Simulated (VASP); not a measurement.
# FeH2SO in VASP: single point with PBE

Aim: the single point of FeH2SO with PBE.

Everything below comes from runs of VASP 6.6.1. Logs are shortened: lines on timing, memory, paths and dates and some standing lists are left out, and cuts for length are marked.

### Step 1. The cell of the first run

The cell holds a slab with vacuum, 5 atoms: a = 3.487 Å, b = 3.487 Å, c = 32.607 Å, α = 90.00°, β = 90.00°, γ = 120.00°.

### Step 2. Single point, PBE, collinear spin, ferromagnetic start

The input, INCAR:

```
  ALGO = Normal
  DIPOL = 0.5 0.5 0.306
  EDIFF = 1E-6
  ENCUT = 520
  GGA = PE
  IDIPOL = 3
  ISIF = 2
  ISMEAR = -1
  ISPIN = 2
  LASPH = T
  LCHARG = F
  LDIPOL = T
  LMAXMIX = 4
  LORBIT = 11
  LREAL = F
  LWAVE = F
  MAGMOM = 3 0 0 0 0
  NBANDS = 23
  NELM = 150
  PREC = Accurate
  SIGMA = 0.05
```

The input, KPOINTS:

```
k-points
0
Gamma
  9 9 1
```

The input, POSCAR:

```
FeH2SO
1.0
    3.4869302203      0.0000000000      0.0000000000
   -1.7434651102      3.0197701520      0.0000000000
    0.0000000000      0.0000000000     32.6071390358
Fe S O H
1 1 1 2
Direct
    0.6666666667      0.3333333333      0.3008547605
    0.0000000000      0.0000000000      0.3403881009
    0.3333333333      0.6666666667      0.2690275347
    0.0000000000      0.0000000000      0.3819904336
    0.3333333333      0.6666666667      0.2392695399
```

Potentials or basis: VASP PAW PBE potentials, release 64 (Fe, S, O, H).

Run with:

```console
> cat potpaw_PBE.64/Fe/POTCAR potpaw_PBE.64/S/POTCAR potpaw_PBE.64/O/POTCAR potpaw_PBE.64/H/POTCAR > POTCAR
> mpirun -np 1 vasp_std > vasp.out
```

OUTCAR:

```text
EDIFF = 1E-6
   ENCUT = 520
   GGA = PE
   ISIF = 2
   ISMEAR = -1
   ISPIN = 2
   LASPH = T
   LORBIT = 11
   LREAL = F
   NELM = 150
   PREC = Accurate

 ion  position               nearest neighbor table
   1  0.667  0.333  0.301-   3 2.26   3 2.26   3 2.26   2 2.39   2 2.39   2 2.39
   2  0.000  0.000  0.340-   4 1.36   1 2.39   1 2.39   1 2.39
   3  0.333  0.667  0.269-   5 0.97   1 2.26   1 2.26   1 2.26
   4  0.000  0.000  0.382-   2 1.36
   5  0.333  0.667  0.239-   3 0.97

  LATTYP: Found a hexagonal cell.
 ALAT       =     3.4869302203
 C/A-ratio  =     9.3512450711

  Lattice vectors:

 A1 = (   3.4869302203,   0.0000000000,   0.0000000000)
 A2 = (  -1.7434651102,   3.0197701520,   0.0000000000)
 A3 = (   0.0000000000,   0.0000000000,  32.6071390358)

Analysis of symmetry for initial positions (statically):
=====================================================================
 Subroutine PRICEL returns:
 Original cell was already a primitive cell.

 Routine SETGRP: Setting up the symmetry group for a
 hexagonal supercell.

 Subroutine GETGRP returns: Found  6 space group operations
 (whereof  6 operations were pure point group operations)
 out of a pool of 24 trial point group operations.

The static configuration has the point symmetry C_3v.

Analysis of symmetry for dynamics (positions and initial velocities):
=====================================================================
 Subroutine PRICEL returns:
 Original cell was already a primitive cell.

 Routine SETGRP: Setting up the symmetry group for a
 hexagonal supercell.

 Subroutine GETGRP returns: Found  6 space group operations
 (whereof  6 operations were pure point group operations)
 out of a pool of 24 trial point group operations.

The dynamic configuration has the point symmetry C_3v.

Analysis of structural, dynamic, and magnetic symmetry:
=====================================================================
 Subroutine PRICEL returns:
 Original cell was already a primitive cell.

 Routine SETGRP: Setting up the symmetry group for a
 hexagonal supercell.

 Subroutine GETGRP returns: Found  6 space group operations
 (whereof  6 operations were pure point group operations)
 out of a pool of 24 trial point group operations.

The overall configuration has the point symmetry C_3v.

 Subroutine INISYM returns: Found  6 space group operations
 (whereof  6 operations are pure point group operations),
 and found     1 'primitive' translations

----------------------------------------------------------------------------------------

                                     Primitive cell

  volume of cell :     343.3443

  direct lattice vectors                    reciprocal lattice vectors
     3.486930220  0.000000000  0.000000000     0.286785206  0.165575516  0.000000000
    -1.743465110  3.019770152  0.000000000     0.000000000  0.331151031  0.000000000
     0.000000000  0.000000000 32.607139036     0.000000000  0.000000000  0.030668131

  length of vectors
     3.486930220  3.486930220 32.607139036     0.331151031  0.331151031  0.030668131

  position of ions in fractional coordinates (direct lattice)
     0.666666667  0.333333333  0.300854761
     0.000000000  0.000000000  0.340388101
     0.333333333  0.666666667  0.269027535
     0.000000000  0.000000000  0.381990434
     0.333333333  0.666666667  0.239269540

  ion indices of the primitive-cell ions
   primitive index   ion index
                 1           1
                 2           2
                 3           3
                 4           4
                 5           5

----------------------------------------------------------------------------------------

 KPOINTS: k-points

Automatic generation of k-mesh.
 Grid dimensions read from file:
 generate k-points for:    9    9    1

[... 24 lines left out ...]
  0.444444  0.000000  0.000000      6.000000
  0.111111  0.111111  0.000000      6.000000
  0.222222  0.111111  0.000000     12.000000
  0.333333  0.111111  0.000000     12.000000
  0.444444  0.111111  0.000000      6.000000
  0.222222  0.222222  0.000000      6.000000
  0.333333  0.222222  0.000000     12.000000
  0.333333  0.333333  0.000000      2.000000
   k-points           NKPTS =     12   k-points in BZ     NKDIM =     12   number of bands    NBANDS=     23
   number of dos      NEDOS =    301   number of ions     NIONS =      5
   total plane-waves  NPLWV = 196000
   dimension x,y,z NGX =    28 NGY =   28 NGZ =  250
   dimension x,y,z NGXF=    56 NGYF=   56 NGZF=  500
   ions per type =               1   1   1   2
   NGX,Y,Z   is equivalent  to a cutoff of  13.35, 13.35, 12.75 a.u.
   NGXF,Y,Z  is equivalent  to a cutoff of  26.70, 26.70, 25.49 a.u.
 SYSTEM =  unknown system
   PREC   = accura    normal or accurate (medium, high low for compatibility)
   ISTART =      0    job   : 0-new  1-cont  2-samecut
   ICHARG =      2    charge: 1-file 2-atom 10-const
   ISPIN  =      2    spin polarized calculation?
   LNONCOLLINEAR =      F non collinear calculations
   LSORBIT =      F    spin-orbit coupling
   LASPH  =      T    aspherical Exc in radial PAW
   ENCUT  =  520.0 eV  38.22 Ry    6.18 a.u.   6.48  6.48 60.63*2*pi/ulx,y,z
   NELM   =    150;   NELMIN=  2; NELMDL= -5     # of ELM steps
   EDIFF  = 0.1E-05   stopping-criterion for ELM
   LREAL  =      F    real-space projection
   EDIFFG = 0.1E-04   stopping-criterion for IOM
   NSW    =      0    number of steps for IOM
   IBRION =     -1    ionic relax: 0-MD 1-quasi-New 2-CG
   NFREE  =      0    steps in history (QN), initial steepest desc. (CG)
   ISIF   =      2    stress and relaxation
   ISYM   =      2    0-nonsym 1-usesym 2-fastsym
   POTIM  = 0.5000    time-step for ionic-motion
   TEBEG  =    0.0;   TEEND  =   0.0 temperature during run
   PSTRESS=    0.0 pullay stress
   NELECT =      22.0000    total number of electrons
   NUPDOWN=      -1.0000    fix difference up-down
   EMIN   =  10.00;   EMAX   =-10.00  energy-range for DOS
   EFERMI =   0.00;   METHOD = LEGACY
   ISMEAR =    -1;   SIGMA  =   0.05  broadening in eV -4-tet -1-fermi 0-gaus
   EFERMI_NEDOS =   21; number of points for ismear=-14 and -15
   IALGO  =     38    algorithm
   IMIX   =      4    mixing-type and parameters
     AMIX     =   0.40;   BMIX     =  1.00
     AMIX_MAG =   1.60;   BMIX_MAG =  1.00
  volume/ion in A,a.u.               =      68.67       463.40
  Fermi-wavevector in a.u.,A,eV,Ry     =   0.655097  1.237954  5.838973  0.429152
  Thomas-Fermi vector in A             =   1.725865
   LORBIT       =     11    0 simple, 1 ext, 2 COOP (PROOUT), +10 PAW based schemes
   GGA     = PE    functional components
   LHFCALC =     F    Hartree Fock is set to
   AEXX    =    0.0000 exact exchange contribution
   IVDW    =     0    specifies the selected vdW correction
   LEPSILON=     F    determine dielectric tensor
   LRPA    =     F    only Hartree local field effects (RPA)
 spin polarized calculation
  energy-cutoff  :      520.00
  volume of cell :      343.34
 maximum number of plane-waves:      9349
 NGX is ok and might be reduce to    28
   NGX = 13   NGY = 13   NGZ =121

 number of electron      22.0000002 magnetization       3.9902836

 dipolmoment           0.000000      0.000000      0.052905 electrons x Angstroem

 Free energy of the ion-electron system (eV)
  ---------------------------------------------------
  ext. energy  EPLUGINS =         0.00000000
  ---------------------------------------------------
  free energy    TOTEN  =       -26.07837243 eV

  energy without entropy =      -26.06859883  energy(sigma->0) =      -26.07348563

 E-fermi :  -1.5926     XC(G=0):  -1.9751

 val. band max:       -1.6297321679   @ k =   0.3333   0.3333   0.0000
 cond. band min:      -1.4893671448   @ k =   0.3333   0.3333   0.0000
 fundamental gap:      0.1403650230
 Fermi energy:        -1.5926440666

 spin component 1

 k-point     1 :       0.0000    0.0000    0.0000
  band No.  band energies     occupation
      1     -22.0196      1.00000
      2     -16.3155      1.00000
      3     -10.3089      1.00000
      4      -7.9860      1.00000
      5      -6.9085      1.00000
      6      -6.9085      1.00000
[... 301 lines left out ...]
     22       6.1330      0.00000
     23       6.1646      0.00000
 Fermi energy:        -1.5926440666

 spin component 2

 k-point     1 :       0.0000    0.0000    0.0000
  band No.  band energies     occupation
      1     -21.8411      1.00000
      2     -16.0388      1.00000
      3     -10.0948      1.00000
      4      -7.8815      1.00000
      5      -5.6759      1.00000
      6      -5.6759      1.00000
[... 301 lines left out ...]
     22       6.1370      0.00000
     23       6.3099      0.00000

------------------------ aborting loop because EDIFF is reached ----------------------------------------

 vacuum level on the upper side and lower side of the slab       (xc-potential included)         0.288        -0.602

  FORCE on cell =-STRESS in cart. coord.  units (eV):
  Direction    XX          YY          ZZ          XY          YZ          ZX
  --------------------------------------------------------------------------------------
  -------------------------------------------------------------------------------------
  Total       -0.0791464     -0.0791464     -0.0167592      0.0000000      0.0000000     -0.0000000
  in kB       -0.3693275     -0.3693275     -0.0782050      0.0000000      0.0000000     -0.0000000
  external PRESSURE =      -0.2722867 kB  Pullay stress =       0.0000000 kB

 VOLUME and BASIS-vectors are now :
 -----------------------------------------------------------------------------
  energy-cutoff  :      520.00
  volume of cell :      343.34
      direct lattice vectors                 reciprocal lattice vectors
     3.486930220  0.000000000  0.000000000     0.286785206  0.165575516  0.000000000
    -1.743465110  3.019770152  0.000000000     0.000000000  0.331151031  0.000000000
     0.000000000  0.000000000 32.607139036     0.000000000  0.000000000  0.030668131

 POSITION                                       TOTAL-FORCE (eV/Angst)
 -----------------------------------------------------------------------------------
      1.74347      1.00659      9.81001         0.000000     -0.000000     -0.031085
      0.00000      0.00000     11.09908         0.000000      0.000000      0.108764
     -0.00000      2.01318      8.77222        -0.000000      0.000000      0.124817
      0.00000      0.00000     12.45562         0.000000      0.000000     -0.081245
     -0.00000      2.01318      7.80190         0.000000     -0.000000     -0.121250
 -----------------------------------------------------------------------------------
    total drift:                                0.000000     -0.000000      0.000304

  FREE ENERGIE OF THE ION-ELECTRON SYSTEM (eV)
  ---------------------------------------------------
  free  energy   TOTEN  =       -26.0783724320 eV

  energy  without entropy=      -26.0685988296  energy(sigma->0) =      -26.07348563

 vacuum level on the upper side and lower side of the slab         1.364         0.450

 total charge

# of ion       s       p       d       tot
------------------------------------------
    1        0.294   0.344   6.054   6.691
    2        1.315   2.474   0.000   3.789
    3        1.558   3.503   0.000   5.061
    4        0.554   0.035   0.000   0.590
    5        0.633   0.122   0.000   0.755
--------------------------------------------------
tot          4.355   6.478   6.054  16.886

 magnetization (x)

# of ion       s       p       d       tot
------------------------------------------
    1        0.019   0.021   3.449   3.489
    2        0.028   0.162   0.000   0.190
    3        0.014   0.092   0.000   0.105
    4       -0.004   0.002   0.000  -0.001
    5        0.001   0.002   0.000   0.002
--------------------------------------------------
tot          0.057   0.279   3.449   3.786
```

It took 13 min on 1 thread of Intel Xeon Platinum 8175M at 2.50GHz (Skylake/Cascade Lake), shared host; peak memory 0.69 GiB.

What came out:

* Free energy: -26.0784 eV
* Largest force: 0.125 eV/Å
* Band gap on the k mesh: 0.14 eV
* Net moment: 3.99 μB per cell
* Site moments: Fe +3.49; S +0.19; O +0.10; H -0.00, +0.00 μB
* Valence electrons inside the program's atomic spheres: Fe 6.69; S 3.79; O 5.06; H 0.59, 0.76

Forces in eV/Å, atoms in the order of the input:
```
Fe   0.000  0.000 -0.031
S    0.000  0.000  0.109
O    0.000  0.000  0.125
H    0.000  0.000 -0.081
H    0.000  0.000 -0.121
```

Levels at points of the mesh, in eV from the valence-band top:
Spin up:
```tsv
k point	band 10	band 11	band 12	band 13	band 14	band 15	band 16	band 17
(0.00, 0.00, 0.00)	-2.59	-2.58	-0.06	-0.06	0.63	1.80	2.28	2.70
```
Spin down:
```csv
k point,band 5,band 6,band 7,band 8,band 9,band 10,band 11,band 12,band 13,band 14
"(0.00, 0.00, 0.00)",-4.05,-4.05,-1.75,-1.75,-0.37,0.19,0.19,0.83,1.94,2.08
```

Caveat: semilocal functionals underestimate gaps, and a narrow one can read as zero.
